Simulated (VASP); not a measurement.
# AlRu5: accuracy against cost in the plane-wave cutoff and number of MPI ranks, part 2 of 4

How sensitive are energy, pressure and forces of AlRu5 to the plane-wave cutoff and number of MPI ranks? The atoms are off their equilibrium sites, so that forces can be compared too. The series runs use PBE, on a cell relaxed with PBE. The cell is invented: it takes the structure of COD entry 1523670, GdRh5 (space group 191 there), with all of its atoms replaced by other elements, volume scaled by an estimate. It may not be a known or stable phase.

VASP 6.6.1; PBE; plane waves and PAW (Ru_pv, Al); invented cell.

Still holding for the runs below: This run has no spin polarisation. Its electron count is odd, so without a moment it is a metal by construction. The k-mesh is coarse for a metal.

So far. Step 2 (Rough relaxation of the start cell): It ends with forces that vanish by symmetry and a pressure of 0.09 GPa. The relaxed cell has a = 4.859, c = 4.616 Å (conventional setting).

**3. Second relaxation**

A relaxation keeps the plane waves of the cell it began with, so it is repeated from the new cell, on a basis made for it.

INCAR

```
SYSTEM = AlRu5
PREC = Normal
ENCUT = 400
EDIFF = 1E-05
NELM = 60
ISMEAR = -1
SIGMA = 0.05
LREAL = .FALSE.
ALGO = Fast
GGA = PE
NBANDS = 45
LORBIT = 11
LWAVE = .FALSE.
LCHARG = .FALSE.
KPAR = 8
IBRION = 2
NSW = 40
ISIF = 3
EDIFFG = -0.04
```

POSCAR

```
AlRu5
1.0
    4.8592882686      0.0000000000      0.0000000000
   -2.4296441343      4.2082671627      0.0000000000
    0.0000000000      0.0000000000      4.6159069061
Ru Al
5 1
Direct
    0.5000000000      0.0000000000      0.5000000000
    0.5000000000      0.5000000000      0.5000000000
    0.0000000000      0.5000000000      0.5000000000
    0.3333333300      0.6666666700      0.0000000000
    0.6666666700      0.3333333300      0.0000000000
    0.0000000000      0.0000000000      0.0000000000
```

KPOINTS

```
Automatic mesh
0
Gamma
4 4 4
0 0 0
```

Potentials, in the order of the species: Ru_pv and Al (PBE family, release 64).

Command:

```bash
> mpirun -np 8 vasp_std
```

The log of the run:

```text
[banner, memory and clock lines left out]
running    8 mpi-ranks, on    1 nodes
 distrk:  each k-point on    1 cores,    8 groups
 distr:  one band on    1 cores,    1 groups

 POSCAR found type information on POSCAR RuAl
 POSCAR found :  2 types and       6 ions
 [... a notice as in an earlier step ...]

 LDA part: xc-table for (Slater+PW92), standard interpolation
 POSCAR, INCAR and KPOINTS ok, starting setup
 FFT: planning ... GRIDC
 FFT: planning ... GRID_SOFT
 FFT: planning ... GRID
 WAVECAR not read
 entering main loop
       N       E                     dE             d eps       ncg     rms          rms(c)
DAV:   1     0.742308087155E+03    0.74231E+03   -0.38039E+04  1176   0.139E+03
DAV:   2    -0.181590698206E+02   -0.76047E+03   -0.73600E+03  1140   0.469E+02
DAV:   3    -0.487586385545E+02   -0.30600E+02   -0.28957E+02  1332   0.886E+01
DAV:   4    -0.495648586692E+02   -0.80622E+00   -0.80185E+00  1199   0.116E+01
DAV:   5    -0.495848200447E+02   -0.19961E-01   -0.19959E-01  1374   0.188E+00    0.264E+01
RMM:   6    -0.471915465925E+02    0.23933E+01   -0.78451E+00  1080   0.163E+01    0.866E+00
RMM:   7    -0.471017521609E+02    0.89794E-01   -0.13660E+00  1088   0.451E+00    0.390E+00
RMM:   8    -0.470543324233E+02    0.47420E-01   -0.34484E-01  1089   0.268E+00    0.310E+00
RMM:   9    -0.469958072950E+02    0.58525E-01   -0.17811E-01  1095   0.163E+00    0.419E-01
RMM:  10    -0.469920325783E+02    0.37747E-02   -0.29765E-02  1102   0.777E-01    0.210E-01
RMM:  11    -0.469924688025E+02   -0.43622E-03   -0.68363E-03  1143   0.294E-01    0.911E-02
RMM:  12    -0.469924668933E+02    0.19092E-05   -0.12390E-03  1147   0.145E-01    0.453E-02
RMM:  13    -0.469924810181E+02   -0.14125E-04   -0.29046E-04  1063   0.592E-02    0.323E-02
RMM:  14    -0.469924830114E+02   -0.19933E-05   -0.34624E-05   734   0.193E-02
   1 F= -.46992483E+02 E0= -.46952754E+02  d E =-.469925E+02
 curvature:   0.00 expect dE= 0.000E+00 dE for cont linesearch  0.000E+00
 trial: gam= 0.00000 g(F)=  0.261E-42 g(S)=  0.119E-02 ort = 0.000E+00 (trialstep = 0.100E+01)
 search vector abs. value=  0.119E-02
 bond charge predicted
       N       E                     dE             d eps       ncg     rms          rms(c)
DAV:   1    -0.470267290779E+02   -0.34248E-01   -0.71837E-01  1215   0.631E+00    0.143E+00
RMM:   2    -0.469918141229E+02    0.34915E-01   -0.13889E-01  1080   0.213E+00    0.304E-01
RMM:   3    -0.469965552473E+02   -0.47411E-02   -0.22879E-02  1083   0.568E-01    0.640E-01
RMM:   4    -0.469919204280E+02    0.46348E-02   -0.68694E-03  1084   0.402E-01    0.126E-01
RMM:   5    -0.469919989145E+02   -0.78486E-04   -0.29497E-03  1087   0.197E-01    0.638E-02
RMM:   6    -0.469919336821E+02    0.65232E-04   -0.59614E-04  1091   0.123E-01    0.287E-02
RMM:   7    -0.469919524493E+02   -0.18767E-04   -0.13936E-04   914   0.436E-02    0.101E-02
RMM:   8    -0.469919538191E+02   -0.13698E-05   -0.25957E-05   689   0.208E-02
   2 F= -.46991954E+02 E0= -.46952572E+02  d E =0.529192E-03
 trial-energy change:    0.000529  1 .order    0.000577   -0.001191    0.002345
 step:   0.3554(harm=  0.3368)  dis= 0.00000  next Energy=   -46.992697 (dE=-0.214E-03)
 bond charge predicted
       N       E                     dE             d eps       ncg     rms          rms(c)
DAV:   1    -0.470070793395E+02   -0.15127E-01   -0.29639E-01  1144   0.405E+00    0.943E-01
RMM:   2    -0.469925051377E+02    0.14574E-01   -0.57584E-02  1080   0.137E+00    0.177E-01
RMM:   3    -0.469939012903E+02   -0.13962E-02   -0.83890E-03  1083   0.337E-01    0.341E-01
RMM:   4    -0.469926560136E+02    0.12453E-02   -0.22237E-03  1086   0.225E-01    0.843E-02
RMM:   5    -0.469927174125E+02   -0.61399E-04   -0.12194E-03  1092   0.128E-01    0.404E-02
RMM:   6    -0.469926784540E+02    0.38958E-04   -0.21465E-04  1045   0.754E-02    0.181E-02
RMM:   7    -0.469926890599E+02   -0.10606E-04   -0.56526E-05   805   0.271E-02    0.719E-03
RMM:   8    -0.469926909313E+02   -0.18714E-05   -0.98039E-06   609   0.134E-02
   3 F= -.46992691E+02 E0= -.46953078E+02  d E =-.207920E-03
 curvature:  -0.17 expect dE=-0.977E-05 dE for cont linesearch -0.625E-09
 trial: gam= 0.04699 g(F)=  0.606E-43 g(S)=  0.581E-04 ort = 0.210E-05 (trialstep = 0.871E+00)
 search vector abs. value=  0.609E-04
 reached required accuracy - stopping structural energy minimisation
```

Wall time 9.6 s (8 MPI ranks of AMD EPYC 7R43, shared host); peak memory 1.1 GiB; 71 s of CPU time.

Parts of OUTCAR (step 3):

```text
  LATTYP: Found a hexagonal cell.
 ALAT       =     4.8592882686
 C/A-ratio  =     0.9499141954

The static configuration has the point symmetry D_6h.

 Found     12 irreducible k-points:

   dimension x,y,z NGX =    24 NGY =   24 NGZ =   24
   dimension x,y,z NGXF=    48 NGYF=   48 NGZF=   48

   ENCUT  =  400.0 eV  29.40 Ry    5.42 a.u.   7.92  7.92  7.53*2*pi/ulx,y,z

   NELECT =      73.0000    total number of electrons

 E-fermi :  10.1285

 k-point     1 :       0.0000    0.0000    0.0000
  band No.  band energies     occupation
    ...
     30       7.6123      2.00000
     31       8.1281      2.00000
     32       9.7549      1.99886
     33       9.8277      1.99513
     34       9.8277      1.99513
     35      10.2090      0.33296
     36      10.2090      0.33295
     37      10.4488      0.00330
     38      10.5275      0.00068
     39      10.5275      0.00068
    ...

 k-point     2 :       0.2500    0.0000    0.0000
  band No.  band energies     occupation
    ...
     33       9.7053      1.99958
     34       9.7540      1.99888
     35       9.8382      1.99400
     36       9.9634      1.92895
     37      10.1713      0.59665
     38      10.2592      0.13640
     39      10.2600      0.13455
     40      11.5181      0.00000
     41      11.5924      0.00000
     42      11.7619      0.00000
    ...

  Total       -0.0500108     -0.0500108      0.0471032      0.0000000     -0.0000000     -0.0000000
  in kB       -0.8473677     -0.8473678      0.7981028      0.0000000     -0.0000000     -0.0000000
  external PRESSURE =      -0.2988776 kB  Pullay stress =       0.0000000 kB

  energy-cutoff  :      400.00
  volume of cell :       94.56
      direct lattice vectors                 reciprocal lattice vectors
     4.861357692  0.000000000 -0.000000000     0.205703851  0.118763172  0.000000000
    -2.430678846  4.210059336  0.000000000    -0.000000000  0.237526343 -0.000000000
    -0.000000000  0.000000000  4.620154411     0.000000000  0.000000000  0.216442982

 POSITION                                       TOTAL-FORCE (eV/Angst)
 -----------------------------------------------------------------------------------
     -0.00000      4.21006      2.31008         0.000000     -0.000000     -0.000000
      1.21534      2.10503      2.31008         0.000000     -0.000000     -0.000000
     -1.21534      2.10503      2.31008         0.000000     -0.000000     -0.000000
     -0.00000      2.80671      0.00000        -0.000000     -0.000000      0.000000
      2.43068      1.40335      4.62015        -0.000000      0.000000     -0.000000
     -2.43068      4.21006      0.00000         0.000000     -0.000000     -0.000000
 -----------------------------------------------------------------------------------
    total drift:                               -0.000000     -0.000000      0.000000

  FREE ENERGIE OF THE ION-ELECTRON SYSTEM (eV)
  ---------------------------------------------------
  free  energy   TOTEN  =       -46.9926909313 eV

  energy  without entropy=      -46.9134656229  energy(sigma->0) =      -46.95307828

 total charge
# of ion       s       p       d       tot
------------------------------------------
    1        0.436   6.282   6.035  12.752
    2        0.436   6.282   6.035  12.752
    3        0.436   6.282   6.035  12.752
    4        0.352   6.249   5.979  12.580
    5        0.352   6.249   5.979  12.580
    6        0.400   0.275   0.000   0.675
--------------------------------------------------
tot          2.411  31.619  30.061  64.091

[... 4 parts as in an earlier step ...]

[... 6 further parts left out ...]
```

CONTCAR:

```
AlRu5
   1.00000000000000
     4.8613576920322243    0.0000000000000000   -0.0000000000000000
    -2.4306788460161122    4.2100593360628666    0.0000000000000000
    -0.0000000000000000    0.0000000000000000    4.6201544113982091
  Ru              Al
     5     1
Direct
     0.5000000000000000    1.0000000000000000    0.5000000000000000
     0.5000000000000000    0.5000000000000000    0.5000000000000000
     0.0000000000000000    0.5000000000000000    0.5000000000000000
     0.3333333300000021    0.6666666699999979    0.0000000000000000
     0.6666666699999979    0.3333333300000021    1.0000000000000000
     0.0000000000000000    1.0000000000000000    0.0000000000000000
```

Little changed from the start: no atom moved by 0.005 Å and no cell edge by 0.1 %.

This step gave:

```yaml
free_energy_toten: -46.99 eV
energy_at_zero_smearing: -46.95 eV
fermi_energy: 10.13 eV
pressure: -0.02989 GPa
scf_cycles_over_all_ionic_steps: 30
```

It ends with forces that vanish by symmetry and a pressure of -0.03 GPa.

**4. Plane-wave cutoff: ENCUT = 140**

The basis grows with ENCUT, and energy and stress both move with it.

INCAR

```
SYSTEM = AlRu5
PREC = Accurate
ENCUT = 140
EDIFF = 1E-06
NELM = 100
ISMEAR = -1
SIGMA = 0.05
LREAL = .FALSE.
ALGO = Normal
GGA = PE
NBANDS = 45
LORBIT = 11
LWAVE = .FALSE.
LCHARG = .FALSE.
KPAR = 8
ISIF = 2
```

POSCAR

```
AlRu5
1.0
    4.8613576920      0.0000000000      0.0000000000
   -2.4306788460      4.2100593361      0.0000000000
    0.0000000000      0.0000000000      4.6201544114
Ru Al
5 1
Direct
    0.5107000000      0.0094370000      0.5007040000
    0.4937140000      0.4943010000      0.5033640000
    0.0068040000      0.4892570000      0.5023680000
    0.3230630000      0.6648340000     -0.0032180000
    0.6726080000      0.3288610000      0.0059230000
    0.0059290000      0.0018750000     -0.0023650000
```

KPOINTS

```
Automatic mesh
0
Gamma
5 5 5
0 0 0
```

The structure was displaced a little from the last result, to break its symmetry.

Command:

```bash
> mpirun -np 8 vasp_std
```

The log of the run:

```text
[... set-up lines as in an earlier step ...]
 entering main loop
       N       E                     dE             d eps       ncg     rms          rms(c)
DAV:   1     0.308744460863E+03    0.30874E+03   -0.23541E+04  7480   0.630E+02
DAV:   2    -0.150202188852E+02   -0.32376E+03   -0.30855E+03  6648   0.245E+02
DAV:   3    -0.268378084955E+02   -0.11818E+02   -0.11434E+02  6688   0.403E+01
DAV:   4    -0.270265033780E+02   -0.18869E+00   -0.18775E+00  6330   0.406E+00
DAV:   5    -0.270297323078E+02   -0.32289E-02   -0.32275E-02  6471   0.480E-01    0.808E+01
DAV:   6    -0.114451617481E+02    0.15585E+02   -0.44688E+01  6270   0.342E+01    0.207E+01
DAV:   7    -0.103732575364E+02    0.10719E+01   -0.62193E+00  6572   0.126E+01    0.674E+00
DAV:   8    -0.102546028140E+02    0.11865E+00   -0.46823E+00  6123   0.115E+01    0.589E+00
DAV:   9    -0.992600720600E+01    0.32860E+00   -0.17839E+00  6111   0.656E+00    0.151E+00
DAV:  10    -0.993974604212E+01   -0.13739E-01   -0.19568E-01  6132   0.223E+00    0.160E+00
DAV:  11    -0.992358504474E+01    0.16161E-01   -0.90255E-02  6084   0.165E+00    0.719E-01
DAV:  12    -0.992425775775E+01   -0.67271E-03   -0.44697E-03  6411   0.312E-01    0.173E-01
DAV:  13    -0.992430454071E+01   -0.46783E-04   -0.24181E-03  6211   0.304E-01    0.152E-01
DAV:  14    -0.992410926132E+01    0.19528E-03   -0.10585E-03  5989   0.184E-01    0.614E-02
DAV:  15    -0.992410772466E+01    0.15367E-05   -0.24277E-04  6250   0.102E-01    0.438E-02
DAV:  16    -0.992409278098E+01    0.14944E-04   -0.57359E-05  5961   0.504E-02    0.131E-02
DAV:  17    -0.992409244562E+01    0.33536E-06   -0.13195E-06  3538   0.540E-03
   1 F= -.99240924E+01 E0= -.98816012E+01  d E =-.849826E-01
```

Run time: 7.8 s. Hardware: 8 MPI ranks; peak memory 0.9 GiB; 57 s of CPU time.

From OUTCAR (step 4):

```text
  LATTYP: Found a hexagonal cell.
 ALAT       =     4.8613576920
 C/A-ratio  =     0.9503835562

 Subroutine GETGRP returns: Found  1 space group operations
 (whereof  1 operations were pure point group operations)

The static configuration has the point symmetry C_1 .

 Found     63 irreducible k-points:

   k-points           NKPTS =     63   k-points in BZ     NKDIM =     63   number of bands    NBANDS=     45

   dimension x,y,z NGX =    20 NGY =   20 NGZ =   18
   dimension x,y,z NGXF=    40 NGYF=   40 NGZF=   36

   ENCUT  =  140.0 eV  10.29 Ry    3.21 a.u.   4.69  4.69  4.46*2*pi/ulx,y,z

   NELECT =      73.0000    total number of electrons

 E-fermi :   9.6461

 k-point     1 :       0.0000    0.0000    0.0000
  band No.  band energies     occupation
    ...
     32       8.7013      2.00000
     33       8.8746      2.00000
     34       9.2165      1.99963
     35       9.3637      1.99298
     36       9.3865      1.98895
     37       9.9217      0.00805
     38      10.0335      0.00086
     39      10.0766      0.00036
     40      10.9936      0.00000
     41      11.2226      0.00000
    ...

 k-point     2 :       0.2000    0.0000    0.0000
  band No.  band energies     occupation
    ...
     33       9.1423      1.99992
     34       9.3900      1.98815
     35       9.5620      1.68642
     36       9.6240      1.21754
     37       9.6655      0.80885
     38       9.7296      0.31686
     39      10.1098      0.00019
     40      11.4228      0.00000
     41      11.8180      0.00000
     42      11.8669      0.00000
    ...

  Total     -419.5003806   -419.3091758   -420.0892005      1.1682344     -0.0003725      0.0456120
  in kB    -7107.8893321  -7104.6496140  -7117.8661195     19.7942150     -0.0063109      0.7728358
  external PRESSURE =   -7110.1350219 kB  Pullay stress =       0.0000000 kB

  energy-cutoff  :      140.00
  volume of cell :       94.56
      direct lattice vectors                 reciprocal lattice vectors
     4.861357692  0.000000000  0.000000000     0.205703851  0.118763172  0.000000000
    -2.430678846  4.210059336  0.000000000     0.000000000  0.237526343  0.000000000
     0.000000000  0.000000000  4.620154411     0.000000000  0.000000000  0.216442982

 POSITION                                       TOTAL-FORCE (eV/Angst)
 -----------------------------------------------------------------------------------
      2.45976      0.03973      2.31333        -0.091156     -1.247252      0.090153
      1.19863      2.08104      2.32562         0.554835      0.232525     -0.058863
     -1.15615      2.05980      2.32102        -0.488844      0.227731     -0.158807
     -0.04547      2.79899      4.60529         0.199855      0.580833      0.696354
      2.47043      1.38452      0.02737        -0.075082      0.290310     -0.542355
      0.02427      0.00789      4.60923        -0.099607     -0.084148     -0.026483
 -----------------------------------------------------------------------------------
    total drift:                                0.001937      0.001140     -0.003000

  FREE ENERGIE OF THE ION-ELECTRON SYSTEM (eV)
  ---------------------------------------------------
  free  energy   TOTEN  =        -9.9240924456 eV

  energy  without entropy=       -9.8391098838  energy(sigma->0) =       -9.88160116

 total charge
# of ion       s       p       d       tot
------------------------------------------
    1        0.457   6.639   6.475  13.572
    2        0.452   6.636   6.479  13.567
    3        0.462   6.644   6.479  13.585
    4        0.388   6.631   6.454  13.473
    5        0.389   6.631   6.454  13.474
    6        0.406   0.273   0.000   0.678
--------------------------------------------------
tot          2.554  33.453  32.342  68.349

[... 7 further parts left out ...]
```

Numbers from this step:

```yaml
scf_cycles: 17
irreducible_k_points: 63
symmetry_operations: 1
free_energy_toten: -9.924 eV
energy_at_zero_smearing: -9.882 eV
fermi_energy: 9.646 eV
pressure: -711.0 GPa
```

The series starts at -1.6469 eV an atom and -711.01 GPa, after 17 cycles in 7.8 s.

**5. Plane-wave cutoff: ENCUT = 180**

INCAR, as its differences from that of step 4:

```diff
@@ -2,3 +2,3 @@
 PREC = Accurate
-ENCUT = 140
+ENCUT = 180
 EDIFF = 1E-06
```

POSCAR is that of step 4.

KPOINTS is that of step 4.

Command:

```bash
> mpirun -np 8 vasp_std
```

The log of the run:

```text
[... set-up lines as in an earlier step ...]
 entering main loop
       N       E                     dE             d eps       ncg     rms          rms(c)
DAV:   1     0.397061540099E+03    0.39706E+03   -0.26678E+04  7155   0.788E+02
DAV:   2    -0.298271037615E+02   -0.42689E+03   -0.40684E+03  6286   0.308E+02
DAV:   3    -0.467457107701E+02   -0.16919E+02   -0.16255E+02  6900   0.531E+01
DAV:   4    -0.470853038757E+02   -0.33959E+00   -0.33813E+00  6394   0.586E+00
[...]
DAV:  14    -0.426893682366E+02    0.35267E-04   -0.37594E-04  6329   0.152E-01    0.410E-02
DAV:  15    -0.426893728606E+02   -0.46240E-05   -0.40432E-05  6299   0.478E-02    0.760E-03
DAV:  16    -0.426893720063E+02    0.85425E-06   -0.17054E-06  3719   0.769E-03
   1 F= -.42689372E+02 E0= -.42649706E+02  d E =-.793319E-01
```

Wall time 10 s (8 MPI ranks); peak memory 1.1 GiB; 78 s of CPU time.

From OUTCAR (step 5):

```text
  Total      -90.8620781    -91.0452820    -96.0749202      0.5163502     -0.0006891      0.0560148
  in kB    -1539.5399513  -1542.6441039  -1627.8647923      8.7488837     -0.0116766      0.9490981
  external PRESSURE =   -1570.0162825 kB  Pullay stress =       0.0000000 kB

 POSITION                                       TOTAL-FORCE (eV/Angst)
 -----------------------------------------------------------------------------------
      2.45976      0.03973      2.31333        -0.031666     -0.569392      0.039805
      1.19863      2.08104      2.32562         0.127353      0.091828     -0.009396
     -1.15615      2.05980      2.32102        -0.138331      0.044884     -0.041752
     -0.04547      2.79899      4.60529         0.208509      0.271570      0.282484
      2.47043      1.38452      0.02737        -0.071662      0.273613     -0.246938
      0.02427      0.00789      4.60923        -0.094203     -0.112504     -0.024204
 -----------------------------------------------------------------------------------
    total drift:                               -0.000361      0.000082     -0.003089

  FREE ENERGIE OF THE ION-ELECTRON SYSTEM (eV)
  ---------------------------------------------------
  free  energy   TOTEN  =       -42.6893720063 eV

  energy  without entropy=      -42.6100401241  energy(sigma->0) =      -42.64970607

[... 1 part as in an earlier step ...]

[... 2 further parts left out ...]
[key lines of the parts left out:]
E-fermi :   9.9661
```

Against the run before the energy moves by -5461.35 meV an atom and the pressure by +554.01 GPa, after 16 cycles in 10 s.

(Part 2 of 4 ends here.)

[Lines on the potential files, build, host, timing and source positions are cut from VASP's logs without a mark.]

[Logs are printed without paths, hosts, clocks, repeated set-up lines and the standing remarks that a program may print on its own settings, such as how far it seeks lower states.]

[Hosts, paths, dates, database ids (printed as entryN), source tags and the programs' standing remarks are cut or masked in the printed files.]

[A measured line is paired with the nearest computed mode of its activity, which favours agreement.]

[In band tables of VASP the shares of atoms and orbitals are scaled to a sum of 1 inside the atoms' spheres.]
